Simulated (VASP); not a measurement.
# Ta2O5: single point with PBE

Ta2O5:

```
CELL_PARAMETERS angstrom
3.71833 0.00000 0.00000
0.00000 3.94080 0.00000
0.00000 0.00000 6.28688
ATOMIC_POSITIONS crystal
Ta 0.50000 0.00000 0.50000
Ta 0.00000 0.00000 0.00000
O 0.00000 0.00000 0.32165
O 0.00000 0.00000 0.67835
O 0.50000 0.50000 0.50000
O 0.50000 0.00000 0.00000
O 0.00000 0.50000 0.00000
```

```
Program                : VASP 6.6.1
Task                   : single point
Functional             : PBE
Potentials or basis    : VASP PAW PBE potentials, release 64 (Ta_pv, O)
Cutoff                 : 520 eV
k mesh                 : 5 × 5 × 3
Occupations            : gaussian, width 0.01 eV
Spin                   : no spin polarisation
Dipole correction      : no
Further INCAR settings : ALGO = Fast; EDIFF = 1e-07; NBANDS = 35
```

```
Pressure               : 0.7 GPa
Largest force          : 0.020 eV/Å
Band gap on the k mesh : 0.44 eV, indirect (least direct gap 0.56 eV)
```

Forces on the atoms (eV/Å):
```
Ta   0.000  0.000  0.000
Ta   0.000  0.000  0.000
O    0.000  0.000  0.020
O    0.000  0.000 -0.020
O    0.000  0.000  0.000
O    0.000  0.000  0.000
O    0.000  0.000  0.000
```

Stress tensor (GPa, compression positive):
```
 0.64  0.00  0.00
 0.00 -8.84  0.00
 0.00  0.00 10.34
```

Levels at points of the mesh, in eV from the valence-band top:
```tsv
k point	band 24	band 25	band 26	band 27	band 28	band 29
(0.00, 0.00, 0.00)	-0.75	-0.69	-0.48	0.47	0.91	1.24
```

Wall time 51 s on 1 thread of Intel(R) Xeon(R) 6975P-C (Granite Rapids), on a shared host, peak memory 0.21 GiB.

Caveat: spin-orbit coupling is left out, which moves the levels of the heavy elements; an odd mesh through Γ misses points on the zone boundary, where band edges often lie.
